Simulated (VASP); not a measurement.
# CuS (Fm-3m) in VASP: further runs

Runs on CuS. Level: PBEsol. Tasks: single point.

All numbers are computed with VASP 6.6.1; they aren't measurements. Logs are shortened: lines on timing, memory, paths and dates and some standing lists are left out, and cuts for length are marked.

### Step 1. The cell of the first run

It takes space group Fm-3m (No. 225, cubic). Conventional cell: a = 4.836 Å, b = 4.836 Å, c = 4.836 Å, α = 90.00°, β = 90.00°, γ = 90.00°. Cu (site symmetry m-3m) has 6 S at 2.42 Å within 3.2 Å. S (site symmetry m-3m) has 6 Cu at 2.42 Å within 3.2 Å.

### Step 2. Single point, PBEsol

INCAR reads:

```
SYSTEM = CuS
ALGO = Normal
EDIFF = 1E-7
ENCUT = 520
GGA = PS
ISIF = 2
ISMEAR = 1
LASPH = .True.
LCHARG = .False.
LREAL = .False.
LWAVE = .False.
NBANDS = 16
NELM = 60
PREC = Accurate
SIGMA = 0.1
```

KPOINTS reads:

```
k-points
0
Gamma
  10 10 10
  0 0 0
```

POSCAR reads:

```
CuS
1.0
    0.0000000000      2.4180163100      2.4180163100
    2.4180163100      0.0000000000      2.4180163100
    2.4180163100      2.4180163100      0.0000000000
Cu S
1 1
Direct
    0.0000000000      0.0000000000      0.0000000000
    0.5000000000      0.5000000000      0.5000000000
```

Potentials or basis: VASP PAW PBE potentials, release 64 (Cu, S).

Launch:

```console
$ cat potpaw_PBE.64/Cu/POTCAR potpaw_PBE.64/S/POTCAR > POTCAR
$ mpirun -np 1 vasp_std > vasp.out
```

OUTCAR:

```text
SYSTEM = CuS
   EDIFF = 1E-7
   ENCUT = 520
   GGA = PS
   ISIF = 2
   ISMEAR = 1
   LASPH = .True.
   LREAL = .False.
   NELM = 60
   PREC = Accurate

 ion  position               nearest neighbor table
   1  0.000  0.000  0.000-   2 2.42   2 2.42   2 2.42   2 2.42   2 2.42   2 2.42
   2  0.500  0.500  0.500-   1 2.42   1 2.42   1 2.42   1 2.42   1 2.42   1 2.42

  LATTYP: Found a face centered cubic cell.
 ALAT       =     4.8360326200

  Lattice vectors:

 A1 = (   0.0000000000,   2.4180163100,   2.4180163100)
 A2 = (   2.4180163100,   0.0000000000,   2.4180163100)
 A3 = (   2.4180163100,   2.4180163100,   0.0000000000)

Analysis of symmetry for initial positions (statically):
=====================================================================
 Subroutine PRICEL returns:
 Original cell was already a primitive cell.

 Routine SETGRP: Setting up the symmetry group for a
 face centered cubic supercell.

 Subroutine GETGRP returns: Found 48 space group operations
 (whereof 48 operations were pure point group operations)
 out of a pool of 48 trial point group operations.

The static configuration has the point symmetry O_h .

Analysis of symmetry for dynamics (positions and initial velocities):
=====================================================================
 Subroutine PRICEL returns:
 Original cell was already a primitive cell.

 Routine SETGRP: Setting up the symmetry group for a
 face centered cubic supercell.

 Subroutine GETGRP returns: Found 48 space group operations
 (whereof 48 operations were pure point group operations)
 out of a pool of 48 trial point group operations.

The dynamic configuration has the point symmetry O_h .

 Subroutine INISYM returns: Found 48 space group operations
 (whereof 48 operations are pure point group operations),
 and found     1 'primitive' translations

----------------------------------------------------------------------------------------

                                     Primitive cell

  volume of cell :      28.2753

  direct lattice vectors                    reciprocal lattice vectors
     0.000000000  2.418016310  2.418016310    -0.206781070  0.206781070  0.206781070
     2.418016310  0.000000000  2.418016310     0.206781070 -0.206781070  0.206781070
     2.418016310  2.418016310  0.000000000     0.206781070  0.206781070 -0.206781070

  length of vectors
     3.419591460  3.419591460  3.419591460     0.358155319  0.358155319  0.358155319

  position of ions in fractional coordinates (direct lattice)
[... 79 lines left out ...]
   EDIFF  = 0.1E-06   stopping-criterion for ELM
   LREAL  =      F    real-space projection
   EDIFFG = 0.1E-05   stopping-criterion for IOM
   NSW    =      0    number of steps for IOM
   IBRION =     -1    ionic relax: 0-MD 1-quasi-New 2-CG
   NFREE  =      0    steps in history (QN), initial steepest desc. (CG)
   ISIF   =      2    stress and relaxation
   ISYM   =      2    0-nonsym 1-usesym 2-fastsym
   POTIM  = 0.5000    time-step for ionic-motion
   TEBEG  =    0.0;   TEEND  =   0.0 temperature during run
   PSTRESS=    0.0 pullay stress
   NELECT =      17.0000    total number of electrons
   NUPDOWN=      -1.0000    fix difference up-down
   EMIN   =  10.00;   EMAX   =-10.00  energy-range for DOS
   EFERMI =   0.00;   METHOD = LEGACY
   ISMEAR =     1;   SIGMA  =   0.10  broadening in eV -4-tet -1-fermi 0-gaus
   EFERMI_NEDOS =   21; number of points for ismear=-14 and -15
   IALGO  =     38    algorithm
   IMIX   =      4    mixing-type and parameters
     AMIX     =   0.40;   BMIX     =  1.00
     AMIX_MAG =   1.60;   BMIX_MAG =  1.00
  volume/ion in A,a.u.               =      14.14        95.41
  Fermi-wavevector in a.u.,A,eV,Ry     =   1.381726  2.611083 25.975789  1.909167
  Thomas-Fermi vector in A             =   2.506484
   LORBIT       =      0    0 simple, 1 ext, 2 COOP (PROOUT), +10 PAW based schemes
   GGA     = PS    functional components
   LHFCALC =     F    Hartree Fock is set to
   AEXX    =    0.0000 exact exchange contribution
   IVDW    =     0    specifies the selected vdW correction
   LEPSILON=     F    determine dielectric tensor
   LRPA    =     F    only Hartree local field effects (RPA)
 non-spin polarized calculation
 Methfessel and Paxton  Order N= 1 SIGMA  =   0.10
  energy-cutoff  :      520.00
  volume of cell :       28.28
 maximum number of plane-waves:       778
 NGX is ok and might be reduce to    28
   NGX = 13   NGY = 13   NGZ = 13

 number of electron      16.9999991 magnetization

 Free energy of the ion-electron system (eV)
  ---------------------------------------------------
  ext. energy  EPLUGINS =         0.00000000
  ---------------------------------------------------
  free energy    TOTEN  =        -9.00582773 eV

  energy without entropy =       -9.00616263  energy(sigma->0) =       -9.00593936

 E-fermi :   7.1625     XC(G=0): -11.7281

 val. band max:        7.1577632119   @ k =  -0.1000   0.1000   0.0000
 cond. band min:       7.2118004501   @ k =  -0.4000   0.1000   0.0000
 fundamental gap:      0.0540372382
 Fermi energy:         7.1625190812

 k-point     1 :       0.0000    0.0000    0.0000
  band No.  band energies     occupation
      1      -7.8982      2.00000
      2       4.0465      2.00000
      3       4.0465      2.00000
      4       4.0945      2.00000
      5       4.0945      2.00000
      6       4.0945      2.00000
[... 433 lines left out ...]
      3       3.2400      2.00000
      4       3.5750      2.00000
      5       4.0814      2.00000
      6       4.4445      2.00000
[... 8 lines left out ...]
     15      22.5631      0.00000
     16      25.2699      0.00000

 [... further k-points ...]

------------------------ aborting loop because EDIFF is reached ----------------------------------------

  FORCE on cell =-STRESS in cart. coord.  units (eV):
  Direction    XX          YY          ZZ          XY          YZ          ZX
  --------------------------------------------------------------------------------------
  -------------------------------------------------------------------------------------
  Total       -0.3891361     -0.3891361     -0.3891361     -0.0000000      0.0000000     -0.0000000
  in kB      -22.0497906    -22.0497906    -22.0497906     -0.0000000      0.0000000     -0.0000000
  external PRESSURE =     -22.0497906 kB  Pullay stress =       0.0000000 kB

 VOLUME and BASIS-vectors are now :
 -----------------------------------------------------------------------------
  energy-cutoff  :      520.00
  volume of cell :       28.28
      direct lattice vectors                 reciprocal lattice vectors
     0.000000000  2.418016310  2.418016310    -0.206781070  0.206781070  0.206781070
     2.418016310  0.000000000  2.418016310     0.206781070 -0.206781070  0.206781070
     2.418016310  2.418016310  0.000000000     0.206781070  0.206781070 -0.206781070

 POSITION                                       TOTAL-FORCE (eV/Angst)
 -----------------------------------------------------------------------------------
      0.00000      0.00000      0.00000         0.000000     -0.000000      0.000000
      2.41802      2.41802      2.41802        -0.000000      0.000000     -0.000000
 -----------------------------------------------------------------------------------
    total drift:                               -0.000000      0.000000      0.000000

  FREE ENERGIE OF THE ION-ELECTRON SYSTEM (eV)
  ---------------------------------------------------
  free  energy   TOTEN  =        -9.0058277287 eV

  energy  without entropy=       -9.0061626285  energy(sigma->0) =       -9.00593936
```

stdout:

```text
POSCAR found type information on POSCAR CuS
 POSCAR found :  2 types and       2 ions
 scaLAPACK will be used
 -----------------------------------------------------------------------------
|                                                                             |
|                                                                             |
|     You enforced a specific xc type in the INCAR file but a different       |
|     I HOPE YOU KNOW WHAT YOU ARE DOING!                                     |
|                                                                             |
 -----------------------------------------------------------------------------

 LDA part: xc-table for (Slater+PW92), standard interpolation
 POSCAR, INCAR and KPOINTS ok, starting setup
 FFT: planning ... GRIDC
 FFT: planning ... GRID_SOFT
 FFT: planning ... GRID
 WAVECAR not read
 entering main loop
```

Wall time 50 s (1 thread of Intel Xeon 8259CL, shared host); peak memory 0.16 GiB.

What came out:

| Item | Value |
| --- | --- |
| Free energy | -9.0058 eV |
| Pressure | -2.2 GPa |
| Band gap on the k mesh | zero (an odd number of electrons rules out a gap without spin polarisation) |

Caveat: the PAW data sets were made with another functional, which shifts forces and pressure a little.

(Continued in part 2 of 2.)

The gap in the log of VASP goes by the Fermi energy; the results here count the filled bands.